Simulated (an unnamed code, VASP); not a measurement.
# ZrAs (P6_3/mmc) in two plane-wave programs

Aim: how closely do two programs agree when they are given the same cell, functional and k mesh? The cell is taken from a series of runs on this material, whose earlier steps may have relaxed, scaled, displaced or heated it; both programs get it as it stands.

Main program and level: unnamed code; plane waves, with VASP 6.6.1 beside it; PBE.

**1. Set-up**

It takes space group P6_3/mmc (No. 194, hexagonal). The conventional cell has a = 3.833 Å, b = 3.833 Å, c = 12.895 Å, α = 90.00°, β = 90.00°, γ = 120.00°. Nearest to Zr lie 6 As at 2.67 to 2.80 Å. Nearest to As lie 6 Zr at 2.67 Å. Nearest to As lie 6 Zr at 2.80 Å. Farther neighbours are not listed.

**2. The unnamed code: relaxation of cell and atoms, PBE**

The unnamed code runs on its default PAW (the set named soft_2) files.

The relaxed volume is the usual yardstick between codes: in a stiff, nearly cubic crystal its relative difference is about their pressure difference at one cell divided by the bulk modulus.

File input.yaml:

```yaml
crystal:
  lattice:
    - [3.832871, 0.0, 0.0]
    - [-1.9164355, 3.3193637, 0.0]
    - [0.0, 0.0, 12.895409]
  atoms:
    - { symbol: Zr, position: [0.33333333, 0.66666667, 0.11654335] }
    - { symbol: Zr, position: [0.66666667, 0.33333333, 0.61654335] }
    - { symbol: Zr, position: [0.66666667, 0.33333333, 0.88345665] }
    - { symbol: Zr, position: [0.33333333, 0.66666667, 0.38345665] }
    - { symbol: As, position: [0.0, 0.0, 0.0] }
    - { symbol: As, position: [0.0, 0.0, 0.5] }
    - { symbol: As, position: [0.33333333, 0.66666667, 0.75] }
    - { symbol: As, position: [0.66666667, 0.33333333, 0.25] }
basis:
  ecutwfc: 420
  xc_grid: 2
hamiltonian:
  xc: pbe
kpoints:
  mp_grid: { grid: [12, 12, 3] }
scf:
  occupations: { method: fermi_dirac, width: 0.05 }
  max_iter: 150
output:
  forces: true
  stress: true
relax:
  f_tol: 0.01
  max_steps: 60
  cell: {}
checkpoint:
  write: "../pbe.run"
  compress: false
  write_wavefunctions: false
  write_every: 100000
```

Run with:

```console
$ dft run input.yaml --threads 1 --pin off --max-ram 2355MiB --backend cpu --events-out ev --progress --plain --runs-dir out
```

Numbers of over 12 decimals in the logs are rounded to 6 here.

Output:

```text
Engine: dft, x86_64-unknown-linux-gnu
Pseudopotentials: kind: paw
Pseudopotential: Zr, paw, valence charge 12, recommended cutoff 420 eV (normal), Zr.paw
Pseudopotential: As, paw, valence charge 15, recommended cutoff 420 eV (normal), As.paw
Functional definition: PBE
  parameter kappa = 0.804
  parameter beta = 0.066725
  exchange = pbe_x(kappa = kappa, mu = beta*pi^2/3)
  correlation = pbe_c(beta = beta)
Crystal: 8 atoms, lattice volume = 164.064 Å³
Basis set: ecut = 420 eV, 3211 PW (Γ), exchange–correlation on 54×54×180 points (8 copies of the dense FFT grid, shifted against one another)
Bands: 65, of which v1, the nominal top of the filled ones, is band 54 counted from 1 (53 counted from 0)
Symmetry: 24 space group operations
Space group: P63/mmc (ITA 194), of the structure as read, at distance tolerance 5.5e-5 Å
k-points: 38 of 432
Non-local potential: Zr, projectors of the file, l = 0: 3, l = 1: 2, l = 2: 2, l = 3: 2
Non-local potential: As, projectors of the file, l = 0: 2, l = 1: 2, l = 2: 3, l = 3: 1
PAW form: soft (Blöchl's): semilocal exchange-correlation on the pseudo side does not see the compensation charge
PAW one-centre angular grid: Zr, 590 points (default); XC on 64 Gauss nodes
PAW one-centre angular grid: As, 590 points (default); XC on 64 Gauss nodes
Initial density: superposition of atomic densities (neutral atoms: chi_scale 0, normalization atom), corrected by the library's trained network
Initial wavefunctions: pseudopotential atomic-orbital guess
Functional: x = pbe(κ = 0.804, μ = 0.219515), c = pbe(β = 0.066725)
SCF iter   1: F=—  HF=-36169.233916 eV  |F-HF|=—  |Δ(HF+E_count)|=         —  Δρ=2.68e-3  dr2=2.09e-2  ethr=1.77e-3  ⟨swp⟩=6.0  Hψ=8919  notcnv=0  defer=4
preconditioner: auto → Kerker (q_TF=auto, 2.545 Å⁻¹)  [metal: Δε(μ)=0.023 eV  Ē_g=6.621 eV  σ=0.050 eV  W_gap=0.11  n_scr=52 (ndim 8)  ℏωp=17.4 eV  f_vac=0.000  D(μ)=2.92/eV (n_scr^D=6)]
SCF iter   2: F=—  HF=-36169.230542 eV  |F-HF|=—  |Δ(HF+E_count)|=   3.37e-3  Δρ=1.52e-3  dr2=7.66e-3  ethr=1.94e-5  ⟨swp⟩=1.2  Hψ=2870  notcnv=0  defer=10
SCF iter   3: F=—  HF=-36169.229993 eV  |F-HF|=—  |Δ(HF+E_count)|=   5.49e-4  Δρ=3.95e-4  dr2=6.55e-4  ethr=7.09e-6  ⟨swp⟩=2.0  Hψ=3074  notcnv=0  defer=10
SCF iter   4: F=—  HF=-36169.229901 eV  |F-HF|=—  |Δ(HF+E_count)|=   9.17e-5  Δρ=1.86e-4  dr2=1.29e-4  ethr=6.07e-7  ⟨swp⟩=2.0  Hψ=4300  notcnv=0  defer=10
SCF iter   5: F=—  HF=-36169.229802 eV  |F-HF|=—  |Δ(HF+E_count)|=   9.92e-5  Δρ=8.43e-5  dr2=1.62e-5  ethr=1.20e-7  ⟨swp⟩=2.0  Hψ=4295  notcnv=0  defer=10
SCF iter   6: F=—  HF=-36169.229791 eV  |F-HF|=—  |Δ(HF+E_count)|=   1.02e-5  Δρ=2.51e-5  dr2=1.42e-6  ethr=1.50e-8  ⟨swp⟩=2.0  Hψ=4301  notcnv=0  defer=10
SCF iter   7: F=—  HF=-36169.229791 eV  |F-HF|=—  |Δ(HF+E_count)|=   4.63e-7  Δρ=5.88e-6  dr2=1.80e-7  ethr=1.32e-9  ⟨swp⟩=2.0  Hψ=4300  notcnv=0  defer=10
SCF iter   8: F=-36169.229791 eV  HF=-36169.229791 eV  |F-HF|=1.85e-8  |Δ(HF+E_count)|=   1.38e-7  Δρ=3.68e-6  dr2=5.07e-8  ethr=9.26e-11  ⟨swp⟩=4.0  Hψ=8198  notcnv=0
SCF 1 converged in 8 iterations: F = -36169.229791 eV  dr2 = 5.07e-8
  greatest PAW one-centre occupation: 0.999 electrons in one spin orbital (limit 2), on the As atom at site 5 (counted from 0), in its partial waves of l = 2
relax step   1: F+E_penalty+E_count = -36169.22979088 eV  Δ(F+E_penalty+E_count) = +0.000e0 eV  max|allowed force component| = 4.091e-2 eV/Å  Δτ_max = 0.0000 Å  P = +0.413 GPa  Ω = 164.064 Å³  (8 SCF iters, dr2 threshold 1.00e-7 eV, accepted)
[...]
relax step   2: F+E_penalty+E_count = -36169.22176862 eV  Δ(F+E_penalty+E_count) = +8.022e-3 eV  max|allowed force component| = 1.617e-1 eV/Å  Δτ_max = 0.0123 Å  P = -0.893 GPa  Ω = 165.802 Å³  energy of the carried Pulay correction = -2.796e-4 eV  (6 SCF iters, dr2 threshold 8.00e-7 eV, rejected (line search))
[...]
relax step   3: F+E_penalty+E_count = -36169.23135683 eV  Δ(F+E_penalty+E_count) = -1.566e-3 eV  max|allowed force component| = 7.605e-3 eV/Å  Δτ_max = 0.0026 Å  P = +0.017 GPa  Ω = 164.562 Å³  energy of the carried Pulay correction = -8.034e-5 eV  (10 SCF iters, accepted)
[...]
relax step   4: F+E_penalty+E_count = -36169.23143483 eV  Δ(F+E_penalty+E_count) = -7.800e-5 eV  max|allowed force component| = 7.606e-3 eV/Å  Δτ_max = 0.0000 Å  P = +0.018 GPa  Ω = 164.562 Å³  stress off target by 1.81e-2 GPa  SCF on the basis re-selected at this cell (its energy is not comparable with the rows above)  (4 SCF iters)
basis re-selected at this cell: Δ(F+E_penalty+E_count) = -7.800e-5 eV, ΔP = +0.000 GPa vs the last step (what re-selecting the basis moved, of the pressure what is left beyond the Pulay correction that the steps carried, after the strain that the cell walked since its last selection, with what the two solves' SCF thresholds leave and, on support functions, any second-order correction that the steps lacked; it is no m [...]
SCF converged after 4 iterations
Free energy (F): -36169.231435 eV
Harris-Foulkes:  -36169.231435 eV  (|F-HF|=0.00e0)
Internal energy: -36169.207667 eV  (E = F + TS)
E sigma→0 (E₀):  -36169.219551 eV
Entropy (-TS):   -0.023768 eV (-2.971 meV/atom)
Fermi energy:    13.904977 eV
--- Per-component energies (eV) ---
  E_band       = -1153.264756
  E_kinetic    = 1750.998678
  E_local      = -8961.909999  (includes V_loc(G=0)·N_el)
  E_nonlocal   = -2363.685558
  E_hartree    = 4452.743714
  E_xc         = -969.177709
  E_vxc        = -1088.790787  (∫ρ·V_xc dr)
  E_paw        = -19158.219950  (= ΣΔE_a)
  E_vpaw       = 604.635615  (= ΣTr[D̂ρ^β])
  E_aug_tail   = 0.000128  (compensation charges beyond the density's cutoff)
  E_ewald      = -10919.956972
  E_smearing   = -0.023768  (= −TS)
  E_closure    = -0.000000  (closes the sum)
  Σ components = -36169.231435   (vs F -36169.231435, Δ=0.00e0)
--- Forces (eV/Å), atoms counted from 1 ---
  atom   1  Zr     0.00000000     0.00000000     0.00760631
  atom   2  Zr    -0.00000000    -0.00000000     0.00760631
  atom   3  Zr    -0.00000000    -0.00000000    -0.00760631
  atom   4  Zr     0.00000000     0.00000000    -0.00760631
  atom   5  As     0.00000000     0.00000000    -0.00000000
  atom   6  As     0.00000000     0.00000000     0.00000000
  atom   7  As    -0.00000000    -0.00000000    -0.00000000
  atom   8  As    -0.00000000     0.00000000     0.00000000
  max |Σ_I F_I| component: 6.65e-18 eV/Å
--- Stress (GPa, compression-positive) ---
        0.018136       0.000000       0.000000
        0.000000       0.018136      -0.000000
        0.000000      -0.000000       0.016523
  P = ⅓ Tr σ = 0.0176 GPa (0.176 kbar)
--- Relaxed structure (3 steps of the walk, 2 accepted, 1 SCFs on fresh bases) ---
  F+E_penalty+E_count = -36169.23143483 eV   max|allowed force component| = 7.606e-3 eV/Å   (the final SCF, on the basis selected at the relaxed cell)
  cell:  # Å, volume = 164.5617 Å³
    - [3.830900, 0.0, 0]
    - [-1.915450, 3.317657, 0]
    - [0, 0.0, 12.947814]
  atoms:
    - { symbol: Zr, position: [0.333333, 0.666667, 0.116338] }
    - { symbol: Zr, position: [0.666667, 0.333333, 0.616338] }
    - { symbol: Zr, position: [0.666667, 0.333333, 0.883662] }
    - { symbol: Zr, position: [0.333333, 0.666667, 0.383662] }
    - { symbol: As, position: [0, 0, 0] }
    - { symbol: As, position: [0, 0, 0.500000] }
    - { symbol: As, position: [0.333333, 0.666667, 0.750000] }
    - { symbol: As, position: [0.666667, 0.333333, 0.250000] }
```

The job ended after 29 s (1 thread of AMD EPYC 9R45 (Zen 5), shared host; peak memory 0.69 GiB).

Reading the cycles: dr2 is the Hartree energy of the density residual (eV), the measure of convergence; HF is the Harris–Foulkes estimate of the energy, which meets the free energy F at convergence.

**3. VASP: relaxation of cell and atoms, PBE**

The same cell, functional, mesh and smearing now go to VASP, with its own data sets.

Lines of VASP's logs that name or quote its potential files are left out.

File INCAR:

```
SYSTEM = ZrAs
PREC = Accurate
ENCUT = 500
EDIFF = 1E-07
NELM = 120
ISMEAR = -1
SIGMA = 0.05
LREAL = .FALSE.
ALGO = Normal
GGA = PE
NBANDS = 42
LASPH = .TRUE.
LORBIT = 11
LWAVE = .FALSE.
LCHARG = .FALSE.
ISIF = 3
IBRION = 2
NSW = 80
EDIFFG = -0.005
GGA_COMPAT = .FALSE.
NELMIN = 4
KPAR = 2
```

File POSCAR:

```
ZrAs
1.0
    3.8328710000      0.0000000000      0.0000000000
   -1.9164360000      3.3193640000      0.0000000000
    0.0000000000      0.0000000000     12.8954090000
Zr As
4 4
Direct
    0.3333333701      0.6666665662      0.1165433372
    0.6666668908      0.3333334338      0.6165433760
    0.6666668908      0.3333334338      0.8834566628
    0.3333333701      0.6666665662      0.3834566240
    0.0000000000      0.0000000000      0.0000000000
    0.0000000000      0.0000000000      0.5000000388
    0.3333333701      0.6666665662      0.7500000194
    0.6666668908      0.3333334338      0.2499999806
```

File KPOINTS:

```
Automatic mesh
0
Gamma
12 12 3
0 0 0
```

The projector-augmented-wave data sets are Zr_sv and As (PBE family, release 64).

Run with:

```console
$ mpirun -np 2 vasp_std
```

Output:

```text
[banner, memory and clock lines left out]
running    2 mpi-ranks, on    1 nodes
 distrk:  each k-point on    1 cores,    2 groups
 distr:  one band on    1 cores,    1 groups

 POSCAR found type information on POSCAR ZrAs
 POSCAR found :  2 types and       8 ions
 LDA part: xc-table for (Slater+PW92), standard interpolation
 POSCAR, INCAR and KPOINTS ok, starting setup
 FFT: planning ... GRIDC
 FFT: planning ... GRID_SOFT
 FFT: planning ... GRID
 WAVECAR not read
 entering main loop
       N       E                     dE             d eps       ncg     rms          rms(c)
DAV:   1     0.601769632018E+03    0.60177E+03   -0.33740E+04  3200   0.150E+03
DAV:   2    -0.103593474807E+02   -0.61213E+03   -0.59779E+03  3694   0.414E+02
DAV:   3    -0.623099653398E+02   -0.51951E+02   -0.51525E+02  4924   0.939E+01
DAV:   4    -0.662213763389E+02   -0.39114E+01   -0.39020E+01  4864   0.228E+01
DAV:   5    -0.663941988365E+02   -0.17282E+00   -0.17277E+00  4446   0.449E+00    0.264E+01
DAV:   6    -0.621365131257E+02    0.42577E+01   -0.14768E+01  3650   0.147E+01    0.950E+00
DAV:   7    -0.620992112957E+02    0.37302E-01   -0.23636E+00  4856   0.515E+00    0.293E+00
DAV:   8    -0.620820053451E+02    0.17206E-01   -0.32888E-01  4218   0.231E+00    0.993E-01
DAV:   9    -0.620793570307E+02    0.26483E-02   -0.47869E-02  4128   0.874E-01    0.309E-01
DAV:  10    -0.620793223919E+02    0.34639E-04   -0.65277E-03  4340   0.415E-01    0.806E-02
DAV:  11    -0.620793570456E+02   -0.34654E-04   -0.27122E-04  4232   0.901E-02    0.342E-02
DAV:  12    -0.620793405375E+02    0.16508E-04   -0.59389E-05  4470   0.361E-02    0.561E-03
DAV:  13    -0.620793418980E+02   -0.13604E-05   -0.34112E-06  4800   0.742E-03    0.156E-03
DAV:  14    -0.620793420823E+02   -0.18431E-06   -0.10582E-07  2822   0.154E-03    0.918E-04
DAV:  15    -0.620793423690E+02   -0.28674E-06   -0.20321E-08  2656   0.816E-04    0.240E-04
DAV:  16    -0.620793423947E+02   -0.25710E-07   -0.10771E-08  2614   0.465E-04
   1 F= -.62079342E+02 E0= -.62067317E+02  d E =-.620793E+02
[...]
2 F= -.62079077E+02 E0= -.62066968E+02  d E =0.265671E-03
[...]
3 F= -.62081546E+02 E0= -.62069481E+02  d E =-.220344E-02
[...]
4 F= -.62081858E+02 E0= -.62069898E+02  d E =-.312575E-03
[...]
5 F= -.62081896E+02 E0= -.62069987E+02  d E =-.350492E-03
 curvature:  -0.70 expect dE=-0.933E-05 dE for cont linesearch -0.126E-09
 trial: gam= 0.03139 g(F)=  0.104E-04 g(S)=  0.293E-05 ort =-0.314E-06 (trialstep = 0.984E+00)
 search vector abs. value=  0.138E-04
 bond charge predicted
       N       E                     dE             d eps       ncg     rms          rms(c)
DAV:   1    -0.620819068831E+02   -0.10579E-04   -0.24092E-03  3224   0.304E-01    0.193E-02
DAV:   2    -0.620819077321E+02   -0.84901E-06   -0.81043E-05  3866   0.482E-02    0.101E-02
DAV:   3    -0.620819057009E+02    0.20312E-05   -0.81458E-06  4774   0.142E-02    0.251E-03
DAV:   4    -0.620819055086E+02    0.19233E-06   -0.56095E-07  3538   0.343E-03    0.142E-03
DAV:   5    -0.620819052733E+02    0.23531E-06   -0.10298E-07  2632   0.148E-03    0.495E-04
DAV:   6    -0.620819051724E+02    0.10083E-06   -0.30357E-08  2284   0.893E-04    0.172E-04
DAV:   7    -0.620819051539E+02    0.18507E-07   -0.12677E-08  2128   0.493E-04
   6 F= -.62081905E+02 E0= -.62069991E+02  d E =-.882588E-05
 trial-energy change:   -0.000009  1 .order   -0.000009   -0.000013   -0.000005
 step:   1.5772(harm=  1.5772)  dis= 0.00050  next Energy=   -62.081907 (dE=-0.105E-04)
 reached required accuracy - stopping structural energy minimisation
```

(Continued in part 2 of 2.)

[Lines on the potential files, build, host, timing and source positions are cut from VASP's logs without a mark.]

[Logs are printed without paths, hosts, clocks, repeated set-up lines and the standing remarks that a program may print on its own settings, such as how far it seeks lower states.]

[Hosts, paths, dates, database ids (printed as entryN), source tags and the programs' standing remarks are cut or masked in the printed files.]

[VASP runs that did not converge can be left out without a line of their own.]
